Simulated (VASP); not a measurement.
Ba2CuTeO6, 10 atoms in the cell. The typed cell holds 10 atoms: a = 5.857 Å, b = 5.857 Å, c = 5.857 Å, α = 122.99°, β = 122.99°, γ = 84.90°.  The cell isn't the ideal one: atoms moved at random, drawn with an rms of 0.05 Å.

| Property | Result |
| --- | --- |
| Program | VASP 6.6.1 |
| Task | single point |
| Functional | PBE |
| Potentials or basis | VASP PAW PBE potentials, release 64 (Ba_sv, Te, Cu, O) |
| Cutoff | 520 eV |
| k mesh | 7 × 7 × 7 |
| Occupations | fermi-dirac, width 0.05 eV |
| Spin | no spin polarisation |
| Further INCAR settings | ALGO = Normal; EDIFF = 1e-07; NBANDS = 48 |

Potentials or basis: VASP PAW PBE potentials, release 64 (Ba_sv, Te, Cu, O).

Launch:

```sh
$ cat potpaw_PBE.64/Ba_sv/POTCAR potpaw_PBE.64/Te/POTCAR potpaw_PBE.64/Cu/POTCAR potpaw_PBE.64/O/POTCAR > POTCAR
$ mpirun -np 1 vasp_std > vasp.out
```

Hardware: 1 thread of Intel(R) Xeon(R) Platinum 8375C CPU @ 2.90GHz (Ice Lake), on a shared host.

Task: Estimate the wall time of this run.

Result: It took 26 min on 1 thread of Intel(R) Xeon(R) Platinum 8375C CPU @ 2.90GHz (Ice Lake), with other jobs on the host, peak memory 1.1 GiB. Counts: scf iterations 21, k points 172.
